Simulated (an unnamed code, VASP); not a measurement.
# Cross-check of EuO between VASP and the unnamed code, part 2 of 2

One calculation is typed for both programs; each brings its own data sets and cutoff. How far apart do they land?  The cell comes out of the VASP series on this material, whose earlier steps may have relaxed, scaled or displaced it; both programs get it as it stands.

VASP 6.6.1 and the unnamed code.

So far: Set-up; the unnamed code: relaxation of cell and atoms, PBEsol.

## 3. VASP: relaxation of cell and atoms, PBEsol

Level of this step: PBEsol, spin-polarised from a ferromagnetic start (one magnetic atom a cell); plane waves and PAW (Eu, O) (VASP).

The same cell, functional, mesh and smearing now go to VASP, with its own data sets and cutoff.

Lines of VASP's logs that name or quote its potential files are left out.

INCAR

```
SYSTEM = EuO
PREC = Accurate
ENCUT = 520
EDIFF = 1E-06
NELM = 150
ISMEAR = 0
SIGMA = 0.05
LREAL = .FALSE.
ALGO = Normal
GGA = PS
NBANDS = 23
ISPIN = 2
MAGMOM = 7 0
LASPH = .TRUE.
LMAXMIX = 6
AMIX = 0.2
BMIX = 1E-04
AMIX_MAG = 0.8
BMIX_MAG = 1E-04
LORBIT = 11
LWAVE = .FALSE.
LCHARG = .FALSE.
KPAR = 4
IBRION = 2
NSW = 50
ISIF = 3
EDIFFG = -0.006
```

POSCAR

```
EuO
1.0
    0.0000000000      2.4813202220      2.4813202220
    2.4813202220      0.0000000000      2.4813202220
    2.4813202220      2.4813202220      0.0000000000
Eu O
1 1
Direct
    0.0000000000      0.0000000000      0.0000000000
    0.5000000000      0.5000000000      0.5000000000
```

KPOINTS

```
Automatic mesh
0
Gamma
12 12 12
0 0 0
```

The projector-augmented-wave data sets are Eu and O (PBE family, release 64).

Launch:

```sh
mpirun -np 4 vasp_std
```

Numbers of over 12 decimals in the logs are rounded to 6 here.

The program printed:

```text
[banner, memory and clock lines left out]
running    4 mpi-ranks, on    1 nodes
 distrk:  each k-point on    1 cores,    4 groups
 distr:  one band on    1 cores,    1 groups

 POSCAR found type information on POSCAR EuO
 POSCAR found :  2 types and       2 ions
|                                                                             |
|               ----> ADVICE to this user running VASP <----                  |
|                                                                             |
|     You enforced a specific xc type in the INCAR file but a different       |
|     [... a line on the potential file left out ...]
|     I HOPE YOU KNOW WHAT YOU ARE DOING!                                     |
|                                                                             |

 LDA part: xc-table for (Slater+PW92), standard interpolation
 POSCAR, INCAR and KPOINTS ok, starting setup
 FFT: planning ... GRIDC
 FFT: planning ... GRID_SOFT
 FFT: planning ... GRID
 WAVECAR not read
 entering main loop
       N       E                     dE             d eps       ncg     rms          rms(c)
DAV:   1     0.137409686228E+03    0.13741E+03   -0.87941E+03  9400   0.477E+03
DAV:   2    -0.517411502161E+01   -0.14258E+03   -0.12386E+03  9265   0.411E+02
DAV:   3    -0.195161645560E+02   -0.14342E+02   -0.13982E+02  8894   0.103E+02
DAV:   4    -0.216586680058E+02   -0.21425E+01   -0.21101E+01 12688   0.230E+01
DAV:   5    -0.217055790180E+02   -0.46911E-01   -0.46885E-01  9628   0.529E+00    0.332E+01
DAV:   6    -0.229379982037E+02   -0.12324E+01   -0.53598E+00 10687   0.402E+01    0.263E+01
DAV:   7    -0.228491694483E+02    0.88829E-01   -0.99717E-01  9945   0.141E+01    0.199E+01
DAV:   8    -0.228119768848E+02    0.37193E-01   -0.21668E-01 10930   0.651E+00    0.146E+01
DAV:   9    -0.227976648706E+02    0.14312E-01   -0.10266E-01 11026   0.686E+00    0.494E+00
DAV:  10    -0.227881813290E+02    0.94835E-02   -0.59237E-02 10447   0.500E+00    0.598E-01
DAV:  11    -0.227887778652E+02   -0.59654E-03   -0.59403E-03 10252   0.740E-01    0.434E-01
DAV:  12    -0.227887187781E+02    0.59087E-04   -0.30188E-04 12331   0.129E-01    0.460E-01
DAV:  13    -0.227887114541E+02    0.73240E-05   -0.77770E-06 10540   0.229E-02    0.431E-01
DAV:  14    -0.227884596351E+02    0.25182E-03   -0.61868E-04  9522   0.362E-01    0.322E-01
DAV:  15    -0.227884572896E+02    0.23454E-05   -0.21763E-05 10907   0.742E-02    0.273E-01
DAV:  16    -0.227884581026E+02   -0.81297E-06   -0.42997E-06  9827   0.175E-02
   1 F= -.22788458E+02 E0= -.22787511E+02  d E =-.227885E+02  mag=     6.8857
[... from here on, the cycles between the ionic steps are left out ...]
   2 F= -.22788243E+02 E0= -.22787290E+02  d E =0.214827E-03  mag=     6.8856
   3 F= -.22788422E+02 E0= -.22787473E+02  d E =0.361618E-04  mag=     6.8854
   4 F= -.22788442E+02 E0= -.22787494E+02  d E =0.163839E-04  mag=     6.8854
   5 F= -.22788456E+02 E0= -.22787508E+02  d E =0.252629E-05  mag=     6.8854
   6 F= -.22788457E+02 E0= -.22787510E+02  d E =0.150243E-05  mag=     6.8854
   7 F= -.22788457E+02 E0= -.22787510E+02  d E =0.101374E-05  mag=     6.8854
   8 F= -.22788457E+02 E0= -.22787510E+02  d E =0.900015E-06  mag=     6.8854
   9 F= -.22788457E+02 E0= -.22787511E+02  d E =0.653125E-06  mag=     6.8854
  10 F= -.22788458E+02 E0= -.22787511E+02  d E =0.486516E-06  mag=     6.8854
  11 F= -.22788458E+02 E0= -.22787511E+02  d E =0.365408E-06  mag=     6.8854
  12 F= -.22788458E+02 E0= -.22787511E+02  d E =0.277920E-06  mag=     6.8854
 curvature:  -0.00 expect dE=-0.129E-07 dE for cont linesearch -0.129E-07
 ZBRENT: bisectioning
 opt :   0.0002  next Energy=   -22.788458 (dE= 0.271E-06)
 bond charge predicted
       N       E                     dE             d eps       ncg     rms          rms(c)
DAV:   1    -0.227884578538E+02   -0.67231E-07   -0.19657E-07  3452   0.635E-03    0.404E-03
DAV:   2    -0.227884578890E+02   -0.35226E-07   -0.17951E-07  3480   0.615E-03
  13 F= -.22788458E+02 E0= -.22787511E+02  d E =0.213626E-06  mag=     6.8854
 curvature:  -0.00 expect dE=-0.624E-08 dE for cont linesearch -0.624E-08
 trial: gam= 0.00000 g(F)=  0.938E-63 g(S)=  0.996E-05 ort =-0.438E-04 (trialstep = 0.800E+00)
 search vector abs. value=  0.996E-05
 reached required accuracy - stopping structural energy minimisation
```

Parts of OUTCAR (step 3):

```text
ion  position               nearest neighbor table
   1  0.000  0.000  0.000-   2 2.48   2 2.48   2 2.48   2 2.48   2 2.48   2 2.48
   2  0.500  0.500  0.500-   1 2.48   1 2.48   1 2.48   1 2.48   1 2.48   1 2.48

  LATTYP: Found a face centered cubic cell.
 ALAT       =     4.9626404440

 Subroutine GETGRP returns: Found 48 space group operations
 (whereof 48 operations were pure point group operations)

The static configuration has the point symmetry O_h .

 Found     72 irreducible k-points:

   k-points           NKPTS =     72   k-points in BZ     NKDIM =     72   number of bands    NBANDS=     23

   dimension x,y,z NGX =    28 NGY =   28 NGZ =   28
   dimension x,y,z NGXF=    56 NGYF=   56 NGZF=   56

   ENCUT  =  520.0 eV  38.22 Ry    6.18 a.u.   6.52  6.52  6.52*2*pi/ulx,y,z

   NELECT =      23.0000    total number of electrons

 k-points in reciprocal lattice and weights: Automatic mesh
   0.00000000  0.00000000  0.00000000       0.001
   0.08333333  0.00000000  0.00000000       0.005
   0.16666667  0.00000000  0.00000000       0.005
   0.25000000  0.00000000  0.00000000       0.005
   0.33333333  0.00000000  0.00000000       0.005
   0.41666667  0.00000000  0.00000000       0.005
   0.50000000  0.00000000  0.00000000       0.002
   0.08333333  0.08333333  0.00000000       0.003
   0.16666667  0.08333333  0.00000000       0.014
[...]
-0.33333333  0.50000000  0.16666667       0.007
  -0.25000000  0.50000000  0.25000000       0.003

 average (electrostatic) potential at core
       1 -37.5539       2 -71.0275

 E-fermi :   5.1874

 spin component 1
 k-point     1 :       0.0000    0.0000    0.0000
  band No.  band energies     occupation
    ...
      8       1.0258      1.00000
      9       4.4329      1.00000
     10       4.9412      1.00000
     11       4.9412      1.00000
     12       4.9412      1.00000
     13       5.2763      0.00599
     14       5.3173      0.00012
     15       5.3173      0.00012
     16       5.3173      0.00012
     17       6.7521      0.00000
    ...

 k-point     2 :       0.0833    0.0000    0.0000
  band No.  band energies     occupation
    ...
      9       4.4178      1.00000
     10       4.9031      1.00000
     11       4.9031      1.00000
     12       4.9419      1.00000
     13       5.1841      0.53713
     14       5.2520      0.03389
     15       5.2520      0.03389
     16       5.7130      0.00000
     17       6.8052      0.00000
     18       6.9502      0.00000
    ...

 k-point     3 :       0.1667    0.0000    0.0000
  band No.  band energies     occupation
    ...
     11       4.8219      1.00000
     12       4.9438      1.00000
     13       5.0553      0.99991
     14       5.1230      0.96575
     15       5.1230      0.96575
     16       6.6521      0.00000
     17       6.9369      0.00000
     18       7.4758      0.00000
     19       7.4758      0.00000
     20      10.2059      0.00000
    ...

 k-point     4 :       0.2500    0.0000    0.0000
  band No.  band energies     occupation
    ...
     11       4.7428      1.00000
     12       4.9464      1.00000
     13       4.9635      1.00000
     14       5.0106      1.00000
     15       5.0106      1.00000
     16       7.1221      0.00000
     17       7.8727      0.00000
     18       8.2106      0.00000
     19       8.2106      0.00000
     20      11.1608      0.00000
    ...

 k-point     5 :       0.3333    0.0000    0.0000
  band No.  band energies     occupation
    ...
     11       4.6843      1.00000
     12       4.9184      1.00000
     13       4.9367      1.00000
     14       4.9367      1.00000
     15       4.9490      1.00000
     16       7.3499      0.00000
     17       9.0129      0.00000
     18       9.0129      0.00000
     19       9.1399      0.00000
     20      12.2090      0.00000
    ...

 k-point     6 :       0.4167    0.0000    0.0000
  band No.  band energies     occupation
    ...
     11       4.6499      1.00000
     12       4.8971      1.00000
     13       4.8971      1.00000
     14       4.9050      1.00000
     15       4.9509      1.00000
     16       7.5669      0.00000
     17       9.6688      0.00000
     18       9.6688      0.00000
     19      10.1710      0.00000
     20      13.1935      0.00000
    ...

  Total       -0.0117300     -0.0117300     -0.0117300      0.0000000      0.0000000      0.0000000
  in kB       -0.6150782     -0.6150782     -0.6150782      0.0000000      0.0000000      0.0000000
  external PRESSURE =      -0.6150782 kB  Pullay stress =       0.0000000 kB

  energy-cutoff  :      520.00
  volume of cell :       30.55
      direct lattice vectors                 reciprocal lattice vectors
     0.000000000  2.481320717  2.481320717    -0.201505592  0.201505592  0.201505592
     2.481320717 -0.000000000  2.481320717     0.201505592 -0.201505592  0.201505592
     2.481320717  2.481320717 -0.000000000     0.201505592  0.201505592 -0.201505592

 POSITION                                       TOTAL-FORCE (eV/Angst)
 -----------------------------------------------------------------------------------
      0.00000      0.00000      0.00000         0.000000      0.000000      0.000000
      2.48132      2.48132      2.48132         0.000000      0.000000     -0.000000
 -----------------------------------------------------------------------------------
    total drift:                                0.000000      0.000000      0.000000

  FREE ENERGIE OF THE ION-ELECTRON SYSTEM (eV)
  ---------------------------------------------------
  free  energy   TOTEN  =       -22.7884578890 eV

  energy  without entropy=      -22.7865640320  energy(sigma->0) =      -22.78751096

 reached required accuracy - stopping structural energy minimisation

 total charge
# of ion       s       p       d       f       tot
--------------------------------------------------
    1        2.031   5.742   0.489   6.561  14.824
    2        1.553   3.409   0.000   0.000   4.961
--------------------------------------------------
tot          3.584   9.151   0.489   6.561  19.785

 magnetization (x)
# of ion       s       p       d       f       tot
--------------------------------------------------
    1       -0.009  -0.090   0.153   6.490   6.543
    2       -0.005  -0.094   0.000   0.000  -0.099
--------------------------------------------------
tot         -0.015  -0.184   0.153   6.490   6.444

[... 6 further parts left out ...]
```

CONTCAR:

```
EuO
   1.00000000000000
     0.0000000000000000    2.4813207167621329    2.4813207167621329
     2.4813207167621329   -0.0000000000000000    2.4813207167621329
     2.4813207167621329    2.4813207167621329   -0.0000000000000000
  Eu              O
     1     1
Direct
     0.0000000000000000    0.0000000000000000    0.0000000000000000
     0.5000000000000000    0.5000000000000000    0.5000000000000000
```

The cell holds one magnetic atom, so no antiferromagnetic order fits into it. Without U or exact exchange the f electrons of Eu come out too delocalised, which can shrink the cell and pin f bands at the Fermi level. Oxides and halides of Eu are often magnetic insulators, and a metal at this level, without U or exact exchange, may be an artefact. The run keeps the 48 symmetry operations of its start, so it cannot find a distortion of lower symmetry.

## 4. Side by side

Known differences besides the PAW data sets themselves: both relaxations stop at a tolerance, which leaves soft axes loose, and VASP keeps its plane-wave basis; the cutoff is 420 eV in the unnamed code and 520 eV in VASP; the unnamed code makes its cores anew for this functional, VASP keeps those of its PBE data sets; the unnamed code adds a Pulay correction to the stress that steers its cell, VASP none; site moments are counted in spheres of each program's own size. Total energies have different zeros and are not compared.

Compared:

```csv
quantity,unnamed code,VASP,difference
volume (Å³),30.59,30.55,+0.11 %
"edge a after relaxation, in the typed setting (Å)",3.510,3.509,+0.04 %
total moment (μB),6.89,6.89,0.00
moment on Eu1 (μB),6.51,6.54,-0.04
moment on O2 (μB),-0.08,-0.10,+0.02
```

The walks stopped with 0.00 GPa left in the unnamed code and -0.06 GPa in VASP; each walk ends within a tolerance, so the volume difference is uncertain by about these residues over the bulk modulus, most in soft cells.

## 5. VASP: relaxation of cell and atoms, LDA, DFT+U

The relaxed volume is the usual yardstick between codes: its relative difference is about their pressure difference at one cell divided by the bulk modulus. The cell compared in this pair holds 31.49 Å³, against 30.55 Å³ for the pair before.

INCAR, as its differences from that of step 3:

```diff
@@ -9,3 +9,3 @@
 ALGO = Normal
-GGA = PS
+GGA = CA
 NBANDS = 23
@@ -13,2 +13,8 @@
 MAGMOM = 7 0
+LDAU = .TRUE.
+LDAUTYPE = 2
+LDAUL = 3 -1
+LDAUU = 6 0
+LDAUJ = 0 0
+LDAUPRINT = 1
 LASPH = .TRUE.
```

POSCAR

```
EuO
1.0
    0.0000000000      2.5064604901      2.5064604901
    2.5064604901      0.0000000000      2.5064604901
    2.5064604901      2.5064604901      0.0000000000
Eu O
1 1
Direct
    0.0000000000      0.0000000000      0.0000000000
    0.5000000000      0.5000000000      0.5000000000
```

KPOINTS is that of step 3.

Launch:

```sh
mpirun -np 4 vasp_std
```

The program printed:

```text
[banner, memory and clock lines left out]
running    4 mpi-ranks, on    1 nodes
[...]
[... a notice as in an earlier step ...]

 LDA part: xc-table for (Slater(with rela. corr.)+CA(PZ))
 , standard interpolation
 POSCAR, INCAR and KPOINTS ok, starting setup
[...]
entering main loop
       N       E                     dE             d eps       ncg     rms          rms(c)
DAV:   1     0.144691347231E+03    0.14469E+03   -0.87197E+03  9342   0.475E+03
DAV:   2    -0.646530836063E+00   -0.14534E+03   -0.12568E+03  9198   0.430E+02
DAV:   3    -0.154775026070E+02   -0.14831E+02   -0.14510E+02  9323   0.104E+02
DAV:   4    -0.177082491404E+02   -0.22307E+01   -0.22079E+01 12603   0.228E+01
[...]
DAV:  15    -0.221552260759E+02    0.14026E-04   -0.80125E-06  9941   0.457E-02    0.121E-01
DAV:  16    -0.221552194168E+02    0.66592E-05   -0.91076E-06  9882   0.808E-02    0.534E-02
DAV:  17    -0.221552185126E+02    0.90422E-06   -0.49238E-06  9096   0.293E-02
   1 F= -.22155219E+02 E0= -.22155123E+02  d E =-.221552E+02  mag=     7.0000
[... from here on, the cycles between the ionic steps are left out ...]
   2 F= -.22155191E+02 E0= -.22155096E+02  d E =0.274881E-04  mag=     7.0000
  10 F= -.22155226E+02 E0= -.22155130E+02  d E =0.922465E-06  mag=     7.0000
  11 F= -.22155222E+02 E0= -.22155126E+02  d E =0.454381E-05  mag=     7.0000
  12 F= -.22155211E+02 E0= -.22155115E+02  d E =0.157781E-04  mag=     7.0000
  13 F= -.22155216E+02 E0= -.22155121E+02  d E =0.102119E-04  mag=     7.0000
  14 F= -.22155220E+02 E0= -.22155124E+02  d E =0.682068E-05  mag=     7.0000
  15 F= -.22155221E+02 E0= -.22155125E+02  d E =0.607623E-05  mag=     7.0000
  16 F= -.22155221E+02 E0= -.22155125E+02  d E =0.580466E-05  mag=     7.0000
  17 F= -.22155225E+02 E0= -.22155130E+02  d E =-.471299E-05  mag=     7.0000
  18 F= -.22155226E+02 E0= -.22155131E+02  d E =-.563270E-05  mag=     7.0000
  19 F= -.22155226E+02 E0= -.22155130E+02  d E =-.487196E-05  mag=     7.0000
  20 F= -.22155224E+02 E0= -.22155128E+02  d E =-.345206E-05  mag=     7.0000
  21 F= -.22155222E+02 E0= -.22155127E+02  d E =-.158695E-05  mag=     7.0000
  22 F= -.22155222E+02 E0= -.22155126E+02  d E =-.998565E-06  mag=     7.0000
  23 F= -.22155221E+02 E0= -.22155125E+02  d E =-.457016E-06  mag=     7.0000
[...]
reached required accuracy - stopping structural energy minimisation
```

Parts of OUTCAR (step 5):

```text
  Total        0.0099618      0.0099618      0.0099618      0.0000000     -0.0000000      0.0000000
  in kB        0.5068858      0.5068858      0.5068858      0.0000000     -0.0000000      0.0000000
  external PRESSURE =       0.5068858 kB  Pullay stress =       0.0000000 kB

 POSITION                                       TOTAL-FORCE (eV/Angst)
 -----------------------------------------------------------------------------------
      0.00000      0.00000      0.00000        -0.000000      0.000000     -0.000000
      2.50632      2.50632      2.50632         0.000000     -0.000000      0.000000
 -----------------------------------------------------------------------------------
    total drift:                                0.000000      0.000000      0.000000

  FREE ENERGIE OF THE ION-ELECTRON SYSTEM (eV)
  ---------------------------------------------------
  free  energy   TOTEN  =       -22.1552212303 eV

  energy  without entropy=      -22.1550297108  energy(sigma->0) =      -22.15512547

 magnetization (x)
# of ion       s       p       d       f       tot
--------------------------------------------------
    1       -0.008  -0.084   0.087   6.740   6.734
    2       -0.006  -0.084   0.000   0.000  -0.089
--------------------------------------------------
tot         -0.014  -0.168   0.087   6.740   6.644

[... 2 parts as in an earlier step ...]

[... 2 further parts left out ...]
[key lines of the parts left out:]
E-fermi :   3.8780
```

The PAW data sets were made with PBE, a small mismatch for LDA.

## 6. The unnamed code: relaxation of cell and atoms, LDA, DFT+U

The same cell, functional (in two slightly different forms), mesh and smearing now go to the unnamed code, which takes its cutoff from its data sets.

The cell comes out of the VASP series on this material, whose earlier steps may have relaxed, scaled or displaced it; both programs get it as it stands.

input.yaml

```yaml
crystal:
  lattice:
    - [0.0, 2.5064604901, 2.5064604901]
    - [2.5064604901, 0.0, 2.5064604901]
    - [2.5064604901, 2.5064604901, 0.0]
  atoms:
    - { symbol: Eu, position: [0.0, 0.0, 0.0], spin: 7.0 }
    - { symbol: O, position: [0.5, 0.5, 0.5] }
hamiltonian:
  xc: lda
  pseudopotentials: { kind: paw }
  hubbard: { sites: [{ species: Eu, l: f, u_eff: 6.0 }] }
magnetization:
  spin_polarized: true
kpoints:
  mp_grid: { grid: [12, 12, 12] }
scf:
  occupations: { method: gaussian, width: 0.05 }
relax:
  f_tol: 0.01
  max_steps: 60
  cell: { stress_tol: 0.05 }
output:
  forces: true
  stress: true
  write_density: true
  write_potential: true
  elf: true
  volumetric_format: npy
```

Launch:

```sh
dft run input.yaml --threads 4 --pin off --max-ram 9216MiB --backend cpu --events-out ev --progress --plain --runs-dir out
```

The program printed:

```text
Eu: projections on atomic orbitals take those of the free atom [Kr 4d10] 4f7 5s2 5p6 5d0 6s2, of charge +0.00 (hamiltonian.pseudopotentials.projection_atoms); the dataset's partial waves leave at most 1.0e-3 of an orbital's norm unspanned inside its sphere
[...]
k-point 71 ↓: bands = [... 8 lower, 17.2976, 17.2976, 20.6858, 22.8242, 22.8318, 22.8318, 23.1786, 23.2067, ... 3 higher]
--- Relaxed structure (3 steps of the walk, 3 accepted, 1 SCFs on fresh bases) ---
[...]
cell:  # Å, volume = 31.6122 Å³
    - [0, 2.509622, 2.509622]
    - [2.509622, 0, 2.509622]
    - [2.509622, 2.509622, 0]
  atoms:
    - { symbol: Eu, position: [0, 0, 0] }
    - { symbol: O, position: [0.5, 0.5, 0.5] }
[key lines of the parts left out:]
SCF converged after 6 iterations
Magnetization: 7.0000 μB (15.0000 up, 8.0000 down)
Free energy (F): -9123.786709 eV
Fermi energy:    13.609105 eV
P = ⅓ Tr σ = 0.0181 GPa (0.181 kbar)
```

Run time: 15 s. Hardware: 4 threads of Arm Neoverse N1, shared host; peak memory 0.46 GiB.

## 7. Differences

What differs besides the data sets and the points named for the pairs above, as far as they apply: U acts on the PAW sphere in VASP and on atomic orbitals in the unnamed code, so only states and trends compare; the two LDA forms differ slightly. Total energies have different zeros and are not compared.

Compared:

```csv
quantity,unnamed code,VASP,difference
volume (Å³),31.61,31.49,+0.40 %
"edge a after relaxation, in the typed setting (Å)",3.549,3.545,+0.13 %
total moment (μB),7.00,7.00,0.00
moment on Eu1 (μB),6.70,6.73,-0.03
moment on O2 (μB),-0.08,-0.09,+0.01
```

The walks stopped with 0.02 GPa left in the unnamed code and 0.05 GPa in VASP; each walk ends within a tolerance, so the volume difference is uncertain by about these residues over the bulk modulus, most in soft cells.

## 8. Summary of results

| Quantity | Value |
| --- | --- |
| difference in volume (relaxation of cell and atoms, PBEsol) | 0.11 % |
| difference in moment on Eu1 (relaxation of cell and atoms, LDA, DFT+U) | -0.031 μB |

In words: The difference in volume is 0.11 % (relaxation of cell and atoms, PBEsol), within the 1.2 % picked in this series as the mark of a large difference, as far as the stopping tolerances let one tell. How closely two codes agree says nothing of how well the functional describes the real material.

[Lines on the potential files, build, host, timing and source positions are cut from VASP's logs without a mark.]

[Logs are printed without paths, hosts, clocks, repeated set-up lines and the standing remarks that a program may print on its own settings, such as how far it seeks lower states.]

[Hosts, paths, dates, database ids (printed as entryN), source tags and the programs' standing remarks are cut or masked in the printed files.]
